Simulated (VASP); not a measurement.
# Mg5Sc (P-62m) in VASP: a series of runs

Runs on Mg5Sc. Level: PBEsol. Tasks: single point.

Everything below comes from runs of VASP 6.6.1. Logs are shortened: lines on timing, memory, paths and dates and some standing lists are left out, and cuts for length are marked.

## (1) Starting point

Symmetry: P-62m, No. 189, hexagonal system. Conventional cell: a = 5.458 Å, b = 5.458 Å, c = 5.002 Å, α = 90.00°, β = 90.00°, γ = 120.00°. Mg (site symmetry m2m) is surrounded by 10 Mg at 3.08 to 3.24 Å and 2 Sc at 3.12 Å. Around Mg (site symmetry -6) lie 9 Mg at 3.08 to 3.15 Å and 3 Sc at 3.15 Å. Sc (site symmetry -62m) is surrounded by 12 Mg at 3.12 to 3.15 Å.

The cell comes from a database or a generator and needn't be the stable form of this composition.

## (2) Single point, PBEsol

File INCAR:

```
ALGO = Normal
EDIFF = 1E-6
ENCUT = 520
GGA = PS
ISIF = 2
ISMEAR = -1
LASPH = T
LCHARG = T
LELF = T
LREAL = F
LVHAR = T
LWAVE = F
NBANDS = 20
NELM = 60
PREC = Accurate
SIGMA = 0.1
```

File KPOINTS:

```
k-points
0
Gamma
  5 5 5
```

File POSCAR:

```
Mg5Sc
1.0
    5.4582430223      0.0000000000      0.0000000000
   -2.7291220010      4.7269770942      0.0000000000
    0.0000000000      0.0000000000      5.0016677329
Mg Sc
5 1
Direct
    0.0000000000      0.6575430000      0.0000000000
    0.3333333333      0.6666666667      0.5000000000
    0.6575430000      0.0000000000      0.0000000000
    0.6666666667      0.3333333333      0.5000000000
    0.3424570000      0.3424570000      0.0000000000
    0.0000000000      0.0000000000      0.5000000000
```

Potentials or basis: VASP PAW PBE potentials, release 64 (Mg, Sc_sv).

The run is started by

```console
> cat potpaw_PBE.64/Mg/POTCAR potpaw_PBE.64/Sc_sv/POTCAR > POTCAR
> mpirun -np 1 vasp_std > vasp.out
```

OUTCAR:

```text
EDIFF = 1E-6
   ENCUT = 520
   GGA = PS
   ISIF = 2
   ISMEAR = -1
   LASPH = T
   LREAL = F
   NELM = 60
   PREC = Accurate

 ion  position               nearest neighbor table
   1  0.000  0.658  0.000-   4 3.08   4 3.08   2 3.08   2 3.08   3 3.11   5 3.11   3 3.11   5 3.11
                             6 3.12   6 3.12   5 3.24   3 3.24
   2  0.333  0.667  0.500-   3 3.08   3 3.08   1 3.08   1 3.08   5 3.08   5 3.08   4 3.15   6 3.15
                             4 3.15   6 3.15   6 3.15   4 3.15
   3  0.658  0.000  0.000-   2 3.08   2 3.08   4 3.08   4 3.08   1 3.11   1 3.11   5 3.11   5 3.11
                             6 3.12   6 3.12   5 3.24   1 3.24
   4  0.667  0.333  0.500-   1 3.08   1 3.08   5 3.08   5 3.08   3 3.08   3 3.08   2 3.15   6 3.15
                             2 3.15   6 3.15   6 3.15   2 3.15
   5  0.342  0.342  0.000-   4 3.08   4 3.08   2 3.08   2 3.08   1 3.11   3 3.11   1 3.11   3 3.11
                             6 3.12   6 3.12   3 3.24   1 3.24
   6  0.000  0.000  0.500-   5 3.12   5 3.12   3 3.12   3 3.12   1 3.12   1 3.12   4 3.15   2 3.15
                             4 3.15   2 3.15   2 3.15   4 3.15

  LATTYP: Found a hexagonal cell.
 ALAT       =     5.4582430223
 C/A-ratio  =     0.9163512347

  Lattice vectors:

 A1 = (   5.4582430223,   0.0000000000,   0.0000000000)
 A2 = (  -2.7291220010,   4.7269770942,   0.0000000000)
 A3 = (   0.0000000000,   0.0000000000,   5.0016677329)

Analysis of symmetry for initial positions (statically):
=====================================================================
 Subroutine PRICEL returns:
 Original cell was already a primitive cell.

 Routine SETGRP: Setting up the symmetry group for a
 hexagonal supercell.

 Subroutine GETGRP returns: Found 12 space group operations
 (whereof 12 operations were pure point group operations)
 out of a pool of 24 trial point group operations.

The static configuration has the point symmetry D_3h.

Analysis of symmetry for dynamics (positions and initial velocities):
=====================================================================
 Subroutine PRICEL returns:
 Original cell was already a primitive cell.

 Routine SETGRP: Setting up the symmetry group for a
 hexagonal supercell.

 Subroutine GETGRP returns: Found 12 space group operations
 (whereof 12 operations were pure point group operations)
 out of a pool of 24 trial point group operations.

The dynamic configuration has the point symmetry D_3h.

 Subroutine INISYM returns: Found 12 space group operations
 (whereof 12 operations are pure point group operations),
 and found     1 'primitive' translations

----------------------------------------------------------------------------------------

                                     Primitive cell

  volume of cell :     129.0480

  direct lattice vectors                    reciprocal lattice vectors
     5.458243022  0.000000000  0.000000000     0.183209138  0.105775865  0.000000000
    -2.729122001  4.726977094  0.000000000     0.000000000  0.211551692  0.000000000
     0.000000000  0.000000000  5.001667733     0.000000000  0.000000000  0.199933313

  length of vectors
     5.458243022  5.458243247  5.001667733     0.211551700  0.211551692  0.199933313

  position of ions in fractional coordinates (direct lattice)
     0.000000000  0.657543000  0.000000000
     0.333333333  0.666666667  0.500000000
     0.657543000  0.000000000  0.000000000
     0.666666667  0.333333333  0.500000000
     0.342457000  0.342457000  0.000000000
     0.000000000  0.000000000  0.500000000

  ion indices of the primitive-cell ions
   primitive index   ion index
                 1           1
                 2           2
                 3           3
                 4           4
                 5           5
                 6           6

----------------------------------------------------------------------------------------

 KPOINTS: k-points

Automatic generation of k-mesh.
 Grid dimensions read from file:
 generate k-points for:    5    5    5

 Generating k-lattice:

  Cartesian coordinates                     Fractional coordinates (reciprocal lattice)
     0.036641828  0.021155173  0.000000000     0.200000000  0.000000000  0.000000000
     0.000000000  0.042310338  0.000000000     0.000000000  0.200000000  0.000000000
     0.000000000  0.000000000  0.039986663     0.000000000  0.000000000  0.200000000

  Length of vectors
     0.042310340  0.042310338  0.039986663

  Shift w.r.t. Gamma in fractional coordinates (k-lattice)
     0.000000000  0.000000000  0.000000000

 Subroutine IBZKPT returns following result:
 ===========================================

 Found     15 irreducible k-points:

 Following reciprocal coordinates:
            Coordinates               Weight
  0.000000  0.000000  0.000000      1.000000
  0.200000 -0.000000  0.000000      6.000000
  0.400000  0.000000  0.000000      6.000000
  0.200000  0.200000  0.000000      6.000000
  0.400000  0.200000  0.000000      6.000000
  0.000000  0.000000  0.200000      2.000000
  0.200000 -0.000000  0.200000     12.000000
  0.400000  0.000000  0.200000     12.000000
  0.200000  0.200000  0.200000     12.000000
  0.400000  0.200000  0.200000     12.000000
  0.000000  0.000000  0.400000      2.000000
  0.200000 -0.000000  0.400000     12.000000
  0.400000  0.000000  0.400000     12.000000
  0.200000  0.200000  0.400000     12.000000
  0.400000  0.200000  0.400000     12.000000
   k-points           NKPTS =     15   k-points in BZ     NKDIM =     15   number of bands    NBANDS=     20
   number of dos      NEDOS =    301   number of ions     NIONS =      6
   total plane-waves  NPLWV =  70560
   dimension x,y,z NGX =    42 NGY =   42 NGZ =   40
   dimension x,y,z NGXF=    84 NGYF=   84 NGZF=   80
   ions per type =               5   1
   NGX,Y,Z   is equivalent  to a cutoff of  12.79, 12.79, 13.30 a.u.
   NGXF,Y,Z  is equivalent  to a cutoff of  25.58, 25.58, 26.59 a.u.
 SYSTEM =  unknown system
   PREC   = accura    normal or accurate (medium, high low for compatibility)
   ISTART =      0    job   : 0-new  1-cont  2-samecut
   ICHARG =      2    charge: 1-file 2-atom 10-const
   ISPIN  =      1    spin polarized calculation?
   LNONCOLLINEAR =      F non collinear calculations
   LSORBIT =      F    spin-orbit coupling
   LASPH  =      T    aspherical Exc in radial PAW
   ENCUT  =  520.0 eV  38.22 Ry    6.18 a.u.  10.15 10.15  9.30*2*pi/ulx,y,z
   NELM   =     60;   NELMIN=  2; NELMDL= -5     # of ELM steps
   EDIFF  = 0.1E-05   stopping-criterion for ELM
   LREAL  =      F    real-space projection
   EDIFFG = 0.1E-04   stopping-criterion for IOM
   NSW    =      0    number of steps for IOM
   IBRION =     -1    ionic relax: 0-MD 1-quasi-New 2-CG
   NFREE  =      0    steps in history (QN), initial steepest desc. (CG)
   ISIF   =      2    stress and relaxation
   ISYM   =      2    0-nonsym 1-usesym 2-fastsym
   POTIM  = 0.5000    time-step for ionic-motion
   TEBEG  =    0.0;   TEEND  =   0.0 temperature during run
   PSTRESS=    0.0 pullay stress
   NELECT =      21.0000    total number of electrons
   NUPDOWN=      -1.0000    fix difference up-down
   EMIN   =  10.00;   EMAX   =-10.00  energy-range for DOS
   EFERMI =   0.00;   METHOD = LEGACY
   ISMEAR =    -1;   SIGMA  =   0.10  broadening in eV -4-tet -1-fermi 0-gaus
   EFERMI_NEDOS =   21; number of points for ismear=-14 and -15
   IALGO  =     38    algorithm
   IMIX   =      4    mixing-type and parameters
     AMIX     =   0.40;   BMIX     =  1.00
     AMIX_MAG =   1.60;   BMIX_MAG =  1.00
  volume/ion in A,a.u.               =      21.51       145.14
  Fermi-wavevector in a.u.,A,eV,Ry     =   0.893780  1.689000 10.868926  0.798844
  Thomas-Fermi vector in A             =   2.015902
   LORBIT       =      0    0 simple, 1 ext, 2 COOP (PROOUT), +10 PAW based schemes
   GGA     = PS    functional components
   LHFCALC =     F    Hartree Fock is set to
   AEXX    =    0.0000 exact exchange contribution
   IVDW    =     0    specifies the selected vdW correction
   LEPSILON=     F    determine dielectric tensor
   LRPA    =     F    only Hartree local field effects (RPA)
 non-spin polarized calculation
  energy-cutoff  :      520.00
  volume of cell :      129.05
 maximum number of plane-waves:      3492
 NGX is ok and might be reduce to    42
   NGX = 21   NGY = 21   NGZ = 19

 number of electron      21.0000003 magnetization

 Free energy of the ion-electron system (eV)
  ---------------------------------------------------
  ext. energy  EPLUGINS =         0.00000000
  ---------------------------------------------------
  free energy    TOTEN  =       -15.14682560 eV

  energy without entropy =      -15.00914452  energy(sigma->0) =      -15.07798506

 E-fermi :   3.2089     XC(G=0):  -9.0520

 val. band max:        3.1398185226   @ k =   0.4000   0.2000   0.2000
 cond. band min:       3.2201128298   @ k =   0.2000   0.2000   0.0000
 fundamental gap:      0.0802943072
 Fermi energy:         3.2089274027

 k-point     1 :       0.0000    0.0000    0.0000
  band No.  band energies     occupation
      1     -46.4808      2.00000
      2     -25.2235      2.00000
      3     -25.2235      2.00000
      4     -25.2092      2.00000
      5      -3.7831      2.00000
      6       1.4782      2.00000
[... 12 lines left out ...]
     19       7.4684      0.00000
     20       7.7483      0.00000

 k-point     2 :       0.2000   -0.0000    0.0000
  band No.  band energies     occupation
      1     -46.4808      2.00000
      2     -25.2239      2.00000
      3     -25.2236      2.00000
      4     -25.2092      2.00000
      5      -3.5068      2.00000
      6       0.3005      2.00000
[... 12 lines left out ...]
     19       7.1641      0.00000
     20       7.8150      0.00000
[... 258 lines left out ...]
      3     -25.2236      2.00000
      4     -25.2111      2.00000
      5      -2.0254      2.00000
      6      -0.8370      2.00000
[... 12 lines left out ...]
     19       7.0025      0.00000
     20       8.5205      0.00000

 k-point    15 :       0.4000    0.2000    0.4000
  band No.  band energies     occupation
      1     -46.4808      2.00000
      2     -25.2242      2.00000
      3     -25.2238      2.00000
      4     -25.2110      2.00000
      5      -1.1586      2.00000
      6      -0.8536      2.00000
[... 12 lines left out ...]
     19       7.6626      0.00000
     20       8.2805      0.00000

------------------------ aborting loop because EDIFF is reached ----------------------------------------

  FORCE on cell =-STRESS in cart. coord.  units (eV):
  Direction    XX          YY          ZZ          XY          YZ          ZX
  --------------------------------------------------------------------------------------
  -------------------------------------------------------------------------------------
  Total        1.7379745      1.7379745      2.2653312     -0.0000002      0.0000000      0.0000000
  in kB       21.5775825     21.5775822     28.1249062     -0.0000022      0.0000000      0.0000000
  external PRESSURE =      23.7600236 kB  Pullay stress =       0.0000000 kB

 VOLUME and BASIS-vectors are now :
 -----------------------------------------------------------------------------
  energy-cutoff  :      520.00
  volume of cell :      129.05
      direct lattice vectors                 reciprocal lattice vectors
     5.458243022  0.000000000  0.000000000     0.183209138  0.105775865  0.000000000
    -2.729122001  4.726977094  0.000000000     0.000000000  0.211551692  0.000000000
     0.000000000  0.000000000  5.001667733     0.000000000  0.000000000  0.199933313

 POSITION                                       TOTAL-FORCE (eV/Angst)
 -----------------------------------------------------------------------------------
     -1.79452      3.10819      0.00000        -0.008721      0.015106      0.000000
     -0.00000      3.15132      2.50083         0.000000     -0.000000      0.000000
      3.58903      0.00000      0.00000         0.017443     -0.000000     -0.000000
      2.72912      1.57566      2.50083         0.000000     -0.000000      0.000000
      0.93461      1.61879      0.00000        -0.008721     -0.015106      0.000000
      0.00000      0.00000      2.50083         0.000000     -0.000000      0.000000
 -----------------------------------------------------------------------------------
    total drift:                               -0.000000     -0.000000      0.000000

  FREE ENERGIE OF THE ION-ELECTRON SYSTEM (eV)
  ---------------------------------------------------
  free  energy   TOTEN  =       -15.1468255971 eV

  energy  without entropy=      -15.0091445237  energy(sigma->0) =      -15.07798506
```

Run time: 40 s. Hardware: 1 thread of AMD EPYC 7R43 (Zen 3), shared host; peak memory 0.22 GiB.

What came out:

* Free energy: -15.1468 eV
* Pressure: 2.4 GPa
* Largest force: 0.017 eV/Å
* Band gap on the k mesh: none (metal or under the smearing width)

Forces on the atoms (eV/Å):
```
Mg  -0.009  0.015  0.000
Mg   0.000  0.000  0.000
Mg   0.017  0.000  0.000
Mg   0.000  0.000  0.000
Mg  -0.009 -0.015  0.000
Sc   0.000  0.000  0.000
```

Caveat: the PAW data sets were made with another functional, which shifts forces and pressure a little.

[end of part 1 of 2]
